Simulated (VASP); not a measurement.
# MoPdRu2 (P-6m2) in VASP: further runs

Runs on MoPdRu2. Level: PBEsol. Tasks: single point.

Program: VASP 6.6.1. These are calculated values, not measurements. Logs are shortened: lines on timing, memory, paths and dates and some standing lists are left out, and cuts for length are marked.

## Step 1: The cell of the first run

Symmetry: P-6m2, No. 187, hexagonal system. Conventional cell: a = 2.658 Å, b = 2.658 Å, c = 8.658 Å, α = 90.00°, β = 90.00°, γ = 120.00°. Within 3.5 Å of Mo (site symmetry -6m2) lie 6 Mo at 2.66 Å and 6 Ru at 2.77 Å. Ru (site symmetry 3m) has 3 Pd at 2.54 Å and 6 Ru at 2.66 Å and 3 Mo at 2.77 Å within 3.4 Å. Within 3.4 Å of Pd (site symmetry -6m2) lie 6 Ru at 2.54 Å and 6 Pd at 2.66 Å.

## Step 2: Single point, PBEsol (strained)

INCAR reads:

```
SYSTEM = MoPdRu2
PREC = Accurate ; ENCUT = 520
EDIFF = 1E-6 ; ISMEAR = 0
SIGMA = 0.1 ; LREAL = .False.
LASPH = .True. ; NELM = 100
ALGO = Normal ; ISIF = 2
LWAVE = .False. ; LCHARG = .False.
GGA = PS ; NBANDS = 34
```

KPOINTS reads:

```
regular mesh
0
Gamma
  18 18 6
  0 0 0
```

POSCAR reads:

```
MoPdRu2
1.0
    2.6579210551      0.0000000000      0.0000000000
   -1.3289605275      2.3018271549      0.0000000000
    0.0000000000      0.0000000000      8.6576173110
Mo Ru Pd
1 2 1
Direct
    0.0000000000      0.0000000000      0.0000000000
    0.6666666700      0.3333333300      0.2660003697
    0.6666666700      0.3333333300      0.7339996303
    0.0000000000      0.0000000000      0.5000000000
```

Potentials or basis: VASP PAW PBE potentials, release 64 (Mo_sv, Ru_pv, Pd).

Run with:

```
> cat potpaw_PBE.64/Mo_sv/POTCAR potpaw_PBE.64/Ru_pv/POTCAR potpaw_PBE.64/Pd/POTCAR > POTCAR
> mpirun -np 1 vasp_std > vasp.out
```

OUTCAR:

```text
SYSTEM = MoPdRu2
   PREC = Accurate
   ENCUT = 520
   EDIFF = 1E-6
   ISMEAR = 0
   LREAL = .False.
   LASPH = .True.
   NELM = 100
   ISIF = 2
   GGA = PS

 ion  position               nearest neighbor table
   1  0.000  0.000  0.000-   2 2.77   3 2.77   2 2.77   3 2.77   2 2.77   3 2.77
   2  0.667  0.333  0.266-   4 2.54   4 2.54   4 2.54   1 2.77   1 2.77   1 2.77
   3  0.667  0.333  0.734-   4 2.54   4 2.54   4 2.54   1 2.77   1 2.77   1 2.77
   4  0.000  0.000  0.500-   2 2.54   3 2.54   2 2.54   3 2.54   2 2.54   3 2.54

  LATTYP: Found a hexagonal cell.
 ALAT       =     2.6579210551
 C/A-ratio  =     3.2572891111

  Lattice vectors:

 A1 = (   2.6579210551,   0.0000000000,   0.0000000000)
 A2 = (  -1.3289605275,   2.3018271549,   0.0000000000)
 A3 = (   0.0000000000,   0.0000000000,   8.6576173110)

Analysis of symmetry for initial positions (statically):
=====================================================================
 Subroutine PRICEL returns:
 Original cell was already a primitive cell.

 Routine SETGRP: Setting up the symmetry group for a
 hexagonal supercell.

 Subroutine GETGRP returns: Found 12 space group operations
 (whereof 12 operations were pure point group operations)
 out of a pool of 24 trial point group operations.

The static configuration has the point symmetry D_3h.

Analysis of symmetry for dynamics (positions and initial velocities):
=====================================================================
 Subroutine PRICEL returns:
 Original cell was already a primitive cell.

 Routine SETGRP: Setting up the symmetry group for a
 hexagonal supercell.

 Subroutine GETGRP returns: Found 12 space group operations
 (whereof 12 operations were pure point group operations)
 out of a pool of 24 trial point group operations.

The dynamic configuration has the point symmetry D_3h.

 Subroutine INISYM returns: Found 12 space group operations
 (whereof 12 operations are pure point group operations),
 and found     1 'primitive' translations

----------------------------------------------------------------------------------------

                                     Primitive cell

  volume of cell :      52.9680

  direct lattice vectors                    reciprocal lattice vectors
[... 82 lines left out ...]
   PREC   = accura    normal or accurate (medium, high low for compatibility)
   ISTART =      0    job   : 0-new  1-cont  2-samecut
   ICHARG =      2    charge: 1-file 2-atom 10-const
   ISPIN  =      1    spin polarized calculation?
   LNONCOLLINEAR =      F non collinear calculations
   LSORBIT =      F    spin-orbit coupling
   LASPH  =      T    aspherical Exc in radial PAW
   ENCUT  =  520.0 eV  38.22 Ry    6.18 a.u.   4.94  4.94 16.10*2*pi/ulx,y,z
   NELM   =    100;   NELMIN=  2; NELMDL= -5     # of ELM steps
   EDIFF  = 0.1E-05   stopping-criterion for ELM
   LREAL  =      F    real-space projection
   EDIFFG = 0.1E-04   stopping-criterion for IOM
   NSW    =      0    number of steps for IOM
   IBRION =     -1    ionic relax: 0-MD 1-quasi-New 2-CG
   NFREE  =      0    steps in history (QN), initial steepest desc. (CG)
   ISIF   =      2    stress and relaxation
   ISYM   =      2    0-nonsym 1-usesym 2-fastsym
   POTIM  = 0.5000    time-step for ionic-motion
   TEBEG  =    0.0;   TEEND  =   0.0 temperature during run
   PSTRESS=    0.0 pullay stress
   NELECT =      52.0000    total number of electrons
   NUPDOWN=      -1.0000    fix difference up-down
   EMIN   =  10.00;   EMAX   =-10.00  energy-range for DOS
   EFERMI =   0.00;   METHOD = LEGACY
   ISMEAR =     0;   SIGMA  =   0.10  broadening in eV -4-tet -1-fermi 0-gaus
   EFERMI_NEDOS =   21; number of points for ismear=-14 and -15
   IALGO  =     38    algorithm
   IMIX   =      4    mixing-type and parameters
     AMIX     =   0.40;   BMIX     =  1.00
     AMIX_MAG =   1.60;   BMIX_MAG =  1.00
  volume/ion in A,a.u.               =      13.24        89.36
  Fermi-wavevector in a.u.,A,eV,Ry     =   1.627065  3.074707 36.019252  2.647340
  Thomas-Fermi vector in A             =   2.719921
   LORBIT       =      0    0 simple, 1 ext, 2 COOP (PROOUT), +10 PAW based schemes
   GGA     = PS    functional components
   LHFCALC =     F    Hartree Fock is set to
   AEXX    =    0.0000 exact exchange contribution
   IVDW    =     0    specifies the selected vdW correction
   LEPSILON=     F    determine dielectric tensor
   LRPA    =     F    only Hartree local field effects (RPA)
 non-spin polarized calculation
 Gauss-broadening in eV      SIGMA  =   0.10
  energy-cutoff  :      520.00
  volume of cell :       52.97
 maximum number of plane-waves:      1467
 NGX is ok and might be reduce to    20
   NGX =  9   NGY =  9   NGZ = 33

 number of electron      51.9999999 magnetization

 Free energy of the ion-electron system (eV)
  ---------------------------------------------------
  ext. energy  EPLUGINS =         0.00000000
  ---------------------------------------------------
  free energy    TOTEN  =       -36.94904398 eV

  energy without entropy =      -36.92840511  energy(sigma->0) =      -36.93872454

 E-fermi :  13.3714     XC(G=0): -14.3568

 val. band max:       13.3646778801   @ k =   0.3333   0.2222   0.5000
 cond. band min:      13.3764914347   @ k =   0.2778   0.2222   0.0000
 fundamental gap:      0.0118135546
 Fermi energy:        13.3713893858

 k-point     1 :       0.0000    0.0000    0.0000
  band No.  band energies     occupation
      1     -47.4041      2.00000
      2     -29.4625      2.00000
      3     -29.4612      2.00000
      4     -28.9440      2.00000
      5     -28.9440      2.00000
      6     -28.9437      2.00000
[... 877 lines left out ...]
     33      19.2822      0.00000
     34      21.3243      0.00000

 [... further k-points ...]
[... 5 lines left out ...]
  --------------------------------------------------------------------------------------
  -------------------------------------------------------------------------------------
  Total        8.3633719      8.3633719      6.2823964      0.0000000      0.0000000     -0.0000000
  in kB      252.9757073    252.9757073    190.0302533      0.0000000      0.0000000     -0.0000000
  external PRESSURE =     231.9938893 kB  Pullay stress =       0.0000000 kB

 VOLUME and BASIS-vectors are now :
 -----------------------------------------------------------------------------
  energy-cutoff  :      520.00
  volume of cell :       52.97
      direct lattice vectors                 reciprocal lattice vectors
     2.657921055  0.000000000  0.000000000     0.376233898  0.217218742  0.000000000
    -1.328960528  2.301827155  0.000000000     0.000000000  0.434437485  0.000000000
     0.000000000  0.000000000  8.657617311     0.000000000  0.000000000  0.115505221

 POSITION                                       TOTAL-FORCE (eV/Angst)
 -----------------------------------------------------------------------------------
      0.00000      0.00000      0.00000         0.000000     -0.000000      0.000000
      1.32896      0.76728      2.30293        -0.000000     -0.000000     -3.189863
      1.32896      0.76728      6.35469        -0.000000     -0.000000      3.189863
      0.00000      0.00000      4.32881         0.000000      0.000000      0.000000
 -----------------------------------------------------------------------------------
    total drift:                               -0.000024      0.000014      0.000000

  FREE ENERGIE OF THE ION-ELECTRON SYSTEM (eV)
  ---------------------------------------------------
  free  energy   TOTEN  =       -36.9490439780 eV

  energy  without entropy=      -36.9284051053  energy(sigma->0) =      -36.93872454
```

OSZICAR:

```text
N       E                     dE             d eps       ncg     rms          rms(c)
DAV:   1     0.556338733282E+03    0.55634E+03   -0.29846E+04 10064   0.165E+03
DAV:   2    -0.230442649543E+02   -0.57938E+03   -0.56157E+03 11024   0.496E+02
DAV:   3    -0.398218832238E+02   -0.16778E+02   -0.16252E+02 10804   0.894E+01
DAV:   4    -0.400371547662E+02   -0.21527E+00   -0.21436E+00 11204   0.896E+00
DAV:   5    -0.400409796641E+02   -0.38249E-02   -0.38244E-02 10982   0.123E+00    0.308E+01
DAV:   6    -0.415617286321E+02   -0.15207E+01   -0.33031E+01 10838   0.378E+01    0.232E+01
DAV:   7    -0.385022329285E+02    0.30595E+01   -0.44602E+01 10472   0.272E+01    0.105E+01
DAV:   8    -0.377281771022E+02    0.77406E+00   -0.13377E+01 10630   0.198E+01    0.693E+00
DAV:   9    -0.369926796747E+02    0.73550E+00   -0.30946E+00 10642   0.139E+01    0.231E+00
DAV:  10    -0.369523068841E+02    0.40373E-01   -0.17642E-01 10684   0.343E+00    0.841E-01
DAV:  11    -0.369495824405E+02    0.27244E-02   -0.10274E-02 10720   0.714E-01    0.623E-01
DAV:  12    -0.369494217053E+02    0.16074E-03   -0.29653E-03 10952   0.464E-01    0.185E-01
DAV:  13    -0.369490428736E+02    0.37883E-03   -0.85488E-04 10768   0.255E-01    0.254E-02
DAV:  14    -0.369490436008E+02   -0.72716E-06   -0.41226E-05 12112   0.405E-02    0.111E-02
DAV:  15    -0.369490439780E+02   -0.37722E-06   -0.35477E-06  9186   0.125E-02
   1 F= -.36949044E+02 E0= -.36938725E+02  d E =-.206389E-01
```

Run time: 1.7 min. Hardware: 1 thread of Intel Xeon 6975P-C (Granite Rapids), shared host; peak memory 0.36 GiB.

What came out:

```yaml
Free_energy: -36.9490 eV
Pressure: 23.2 GPa
Largest_force: 3.190 eV/Å
Band_gap_on_the_k_mesh: zero (band 26 reaches 15.12 eV, above the bottom of band 27 at 12.21 eV)
```

Forces on the atoms (eV/Å):
```
Mo   0.000  0.000  0.000
Ru   0.000  0.000 -3.190
Ru   0.000  0.000  3.190
Pd   0.000  0.000  0.000
```

Levels at points of the mesh, in eV from the Fermi level:
```tsv
k point	band 22	band 23	band 24	band 25	band 26	band 27	band 28	band 29	band 30	band 31
(0.00, 0.00, 0.00)	-2.21	-2.21	-1.62	-1.62	-0.85	-0.85	0.46	0.46	0.84	0.84
(0.50, 0.00, 0.00)	-1.14	-0.57	-0.43	0.58	0.60	2.08	2.10	2.70	3.30	3.57
(0.00, 0.00, 0.50)	-2.24	-1.50	-1.50	-0.97	-0.85	-0.85	-0.45	0.23	0.23	0.97
(0.50, 0.00, 0.50)	-0.86	-0.80	0.38	0.46	1.24	2.01	2.10	2.33	2.37	4.02
```

Caveat: the cell differs from its parent crystal (strained); the PAW data sets were made with another functional, which shifts forces and pressure a little.

## Step 3: Single point, PBEsol (strained)

INCAR reads:

```
PREC     = Accurate       # precision mode
ENCUT    = 520            # plane-wave cutoff, eV
EDIFF    = 1E-6           # SCF threshold, eV
ISMEAR   = 0              # smearing method
SIGMA    = 0.1            # smearing width, eV
LREAL    = F              # projectors in reciprocal space
LASPH    = T              # aspherical terms in the spheres
NELM     = 100            # most SCF steps
ALGO     = Normal         # electronic algorithm
ISIF     = 2              # what is computed and relaxed
LWAVE    = F              # write WAVECAR
LCHARG   = F              # write CHGCAR
GGA      = PS             # functional
NBANDS   = 34             # bands
```

KPOINTS reads:

```
regular mesh
0
Gamma
  18 18 6
```

POSCAR reads:

```
MoPdRu2
1.0
    2.7205452086      0.0000000000      0.0000000000
   -1.3602726042      2.3560612627      0.0000000000
    0.0000000000      0.0000000000      8.1913592338
Mo Ru Pd
1 2 1
Direct
    0.0000000000      0.0000000000      0.0000000000
    0.6666666700      0.3333333300      0.2183016303
    0.6666666700      0.3333333300      0.7816983697
    0.0000000000      0.0000000000      0.5000000000
```

Potentials or basis: VASP PAW PBE potentials, release 64 (Mo_sv, Ru_pv, Pd).

Run with:

```
> cat potpaw_PBE.64/Mo_sv/POTCAR potpaw_PBE.64/Ru_pv/POTCAR potpaw_PBE.64/Pd/POTCAR > POTCAR
> mpirun -np 1 vasp_std > vasp.out
```

OUTCAR:

```text
PREC = Accurate
   ENCUT = 520
   EDIFF = 1E-6
   ISMEAR = 0
   LREAL = F
   LASPH = T
   NELM = 100
   ISIF = 2
   GGA = PS

 ion  position               nearest neighbor table
   1  0.000  0.000  0.000-   2 2.38   3 2.38   2 2.38   3 2.38   2 2.38   3 2.38
   2  0.667  0.333  0.218-   1 2.38   1 2.38   1 2.38   4 2.79   4 2.79   4 2.79
   3  0.667  0.333  0.782-   1 2.38   1 2.38   1 2.38   4 2.79   4 2.79   4 2.79
   4  0.000  0.000  0.500-   2 2.79   3 2.79   2 2.79   3 2.79   2 2.79   3 2.79

  LATTYP: Found a hexagonal cell.
 ALAT       =     2.7205452086
 C/A-ratio  =     3.0109256071

  Lattice vectors:

 A1 = (   2.7205452086,   0.0000000000,   0.0000000000)
 A2 = (  -1.3602726042,   2.3560612627,   0.0000000000)
 A3 = (   0.0000000000,   0.0000000000,   8.1913592338)

Analysis of symmetry for initial positions (statically):
=====================================================================
 Subroutine PRICEL returns:
 Original cell was already a primitive cell.

[... 166 lines left out ...]
  ---------------------------------------------------
  ext. energy  EPLUGINS =         0.00000000
  ---------------------------------------------------
  free energy    TOTEN  =       -35.98897220 eV

  energy without entropy =      -35.97133163  energy(sigma->0) =      -35.98015191

 E-fermi :  13.2675     XC(G=0): -14.3154

 val. band max:       13.2618625545   @ k =   0.3889   0.0556   0.1667
 cond. band min:      13.2690085158   @ k =   0.1111   0.1111   0.0000
 fundamental gap:      0.0071459613
 Fermi energy:        13.2675023131

 k-point     1 :       0.0000    0.0000    0.0000
  band No.  band energies     occupation
      1     -47.4851      2.00000
      2     -29.6441      2.00000
      3     -29.4773      2.00000
      4     -29.0933      2.00000
      5     -29.0933      2.00000
      6     -29.0853      2.00000
[... 877 lines left out ...]
     33      19.0513      0.00000
     34      21.2265      0.00000

 [... further k-points ...]
[... 5 lines left out ...]
  --------------------------------------------------------------------------------------
  -------------------------------------------------------------------------------------
  Total       11.6850742     11.6850742     20.7188848      0.0000000      0.0000000     -0.0000000
  in kB      356.5689803    356.5689803    632.2348910      0.0000000      0.0000000     -0.0000000
  external PRESSURE =     448.4576172 kB  Pullay stress =       0.0000000 kB

 VOLUME and BASIS-vectors are now :
 -----------------------------------------------------------------------------
  energy-cutoff  :      520.00
  volume of cell :       52.50
      direct lattice vectors                 reciprocal lattice vectors
     2.720545209  0.000000000  0.000000000     0.367573381  0.212218590  0.000000000
    -1.360272604  2.356061263  0.000000000     0.000000000  0.424437181  0.000000000
     0.000000000  0.000000000  8.191359234     0.000000000  0.000000000  0.122079861

 POSITION                                       TOTAL-FORCE (eV/Angst)
 -----------------------------------------------------------------------------------
      0.00000      0.00000      0.00000         0.000000     -0.000000      0.000000
      1.36027      0.78535      1.78819         0.000000      0.000000      5.599307
      1.36027      0.78535      6.40317        -0.000000      0.000000     -5.599307
      0.00000      0.00000      4.09568         0.000000     -0.000000      0.000000
 -----------------------------------------------------------------------------------
    total drift:                               -0.000025      0.000014      0.000000

  FREE ENERGIE OF THE ION-ELECTRON SYSTEM (eV)
  ---------------------------------------------------
  free  energy   TOTEN  =       -35.9889722002 eV

  energy  without entropy=      -35.9713316257  energy(sigma->0) =      -35.98015191
```

stdout:

```text
POSCAR found type information on POSCAR MoRuPd
 POSCAR found :  3 types and       4 ions
 scaLAPACK will be used
 -----------------------------------------------------------------------------
|                                                                             |
|                                                                             |
|     You enforced a specific xc type in the INCAR file but a different       |
|     I HOPE YOU KNOW WHAT YOU ARE DOING!                                     |
|                                                                             |
 -----------------------------------------------------------------------------

 LDA part: xc-table for (Slater+PW92), standard interpolation
 POSCAR, INCAR and KPOINTS ok, starting setup
 FFT: planning ... GRIDC
 FFT: planning ... GRID_SOFT
 FFT: planning ... GRID
 WAVECAR not read
 entering main loop
```

Run time: 1.9 min. Hardware: 1 thread of Intel Xeon 6975P-C (Granite Rapids), shared host; peak memory 0.36 GiB.

What came out:

```yaml
Free_energy: -35.9890 eV
Pressure: 44.8 GPa
Largest_force: 5.599 eV/Å
Band_gap_on_the_k_mesh: zero (band 26 reaches 14.78 eV, above the bottom of band 27 at 12.30 eV)
```

Forces in eV/Å, atoms in the order of the input:
```
Mo   0.000  0.000  0.000
Ru   0.000  0.000  5.599
Ru   0.000  0.000 -5.599
Pd   0.000  0.000  0.000
```

Caveat: the cell differs from its parent crystal (strained); the PAW data sets were made with another functional, which shifts forces and pressure a little.

## Step 4: Single point, PBEsol (strained)

INCAR reads:

```
SYSTEM = MoPdRu2
ALGO = Normal ; EDIFF = 1E-6
ENCUT = 520 ; GGA = PS
ISIF = 2 ; ISMEAR = 0
LASPH = .TRUE. ; LCHARG = .FALSE.
LREAL = .FALSE. ; LWAVE = .FALSE.
NBANDS = 34 ; NELM = 100
PREC = Accurate ; SIGMA = 0.1
```

KPOINTS reads:

```
k-points
0
G
  18 18 6
  0 0 0
```

POSCAR reads:

```
MoPdRu2
1.0
    2.9126055551      0.0000000000      0.0000000000
   -1.4563027775      2.5223904018      0.0000000000
    0.0000000000      0.0000000000      8.8073144388
Mo Ru Pd
1 2 1
Direct
    0.0000000000      0.0000000000      0.0000000000
    0.6666666700      0.3333333300      0.2580505798
    0.6666666700      0.3333333300      0.7419494202
    0.0000000000      0.0000000000      0.5000000000
```

Run with:

```
> cat potpaw_PBE.64/Mo_sv/POTCAR potpaw_PBE.64/Ru_pv/POTCAR potpaw_PBE.64/Pd/POTCAR > POTCAR
> mpirun -np 1 vasp_std > vasp.out
```

It took 5.8 min on 1 thread of Intel Xeon Platinum 8259CL at 2.50GHz (Skylake/Cascade Lake), shared host; peak memory 0.43 GiB.

Results (log left out):

```yaml
Free_energy: -36.6499 eV
Pressure: -27.7 GPa
Largest_force: 1.545 eV/Å
Band_gap_on_the_k_mesh: zero (band 26 reaches 11.11 eV, above the bottom of band 27 at 9.09 eV)
```

Forces in eV/Å, atoms in the order of the input:
```
Mo   0.000  0.000  0.000
Ru   0.000  0.000 -1.545
Ru   0.000  0.000  1.545
Pd   0.000  0.000  0.000
```

Stress tensor (GPa, compression positive):
```
-29.99   0.00   0.00
  0.00 -29.99   0.00
  0.00   0.00 -22.98
```

Levels at points of the mesh, in eV from the Fermi level:
```csv
k point,band 23,band 24,band 25,band 26,band 27,band 28,band 29,band 30
"(0.00, 0.00, 0.00)",-1.30,-1.30,-0.98,-0.77,-0.77,0.22,0.22,0.85
"(0.50, 0.00, 0.00)",-0.65,-0.49,0.55,0.55,1.26,1.29,2.36,2.52
"(0.00, 0.00, 0.50)",-1.07,-1.07,-0.76,-0.76,-0.25,-0.06,-0.06,0.22
"(0.50, 0.00, 0.50)",-0.44,0.27,0.67,0.88,1.23,1.28,1.83,2.05
```

Caveat: the cell differs from its parent crystal (strained); the PAW data sets were made with another functional, which shifts forces and pressure a little.

## Step 5: Overview

```tsv
cell	gap on the mesh (eV)	pressure (GPa)	largest force (eV/Å)
a = 2.658, b = 2.658, c = 8.658 Å, angles 90.0, 90.0, 120.0°, 4 atoms	none	23.2	3.19
a = 2.721, b = 2.721, c = 8.191 Å, angles 90.0, 90.0, 120.0°, 4 atoms	none	44.8	5.60
a = 2.913, b = 2.913, c = 8.807 Å, angles 90.0, 90.0, 120.0°, 4 atoms	none	-27.7	1.54
```

Alike in all rows: task single point; level PBEsol; potentials or basis VASP PAW PBE potentials, release 64 (Mo_sv, Ru_pv, Pd); no spin polarisation; k mesh 18 × 18 × 6; cutoff (eV) 520; smearing gaussian 0.1 eV.

Caveats: the PAW data sets were made with another functional, which shifts forces and pressure a little.

Total energies depend on the potentials used, so only differences within one code and one set of settings carry meaning.
